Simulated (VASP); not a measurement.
Set up this calculation in VASP 6.6.1, as the native input.

```
Task                   : md scan
Functional             : LDA
Potentials or basis    : VASP PAW LDA potentials, release 64 (Pb_d, Se)
Cutoff                 : 360 eV
k mesh                 : 7 × 7 × 7
Occupations            : gaussian, width 0.03 eV
Spin                   : no spin polarisation
Mode name              : optical mode at Gamma along [111]
Step ang               : 0.01
Start ang              : -0.04
Mode mass amu          : 57.1784
Ladder                 : scan
Ladder role            : point
Ladder axis            : EDIFF
Ladder value           : 1e-08
Further INCAR settings : ALGO = Normal; EDIFF = 1e-08; ISYM = 0; IBRION = 0; POTIM = 1; NSW = 9
```

The structure of PbSe (Clausthalite) lies in POSCAR:

```
PbSe
1.0
    0.0000000000      3.0606500000      3.0606500000
    3.0606500000      0.0000000000      3.0606500000
    3.0606500000      3.0606500000      0.0000000000
Pb Se
1 1
Direct
   -0.0010411126     -0.0010411126     -0.0010411126
    0.5027316171      0.5027316171      0.5027316171

    0.0015932407   0.0015932407   0.0015932407
   -0.0041802620  -0.0041802620  -0.0041802620
```

The input as run:

INCAR

```
SYSTEM = PbSe
GGA = CA ; PREC = Accurate
ENCUT = 360 ; EDIFF = 1E-8
ALGO = Normal ; LREAL = .FALSE.
LASPH = .TRUE. ; ISMEAR = 0
SIGMA = 0.03 ; ISYM = 0
LWAVE = .FALSE. ; LCHARG = .FALSE.
IBRION = 0 ; SMASS = -2
POTIM = 1 ; NSW = 9
NELMIN = 4 ; KPAR = 2
```

KPOINTS

```
Automatic mesh
0
Gamma
  7 7 7
  0 0 0
```

Potentials or basis: VASP PAW LDA potentials, release 64 (Pb_d, Se).

The run is started by

```console
$ cat potpaw_LDA.64/Pb_d/POTCAR potpaw_LDA.64/Se/POTCAR > POTCAR
$ mpirun -np 2 vasp_std > vasp.out
```

Wall time 66 s on 2 MPI ranks on Intel(R) Xeon(R) Platinum 8488C (Sapphire Rapids), on a shared host, peak memory 0.28 GiB a rank.
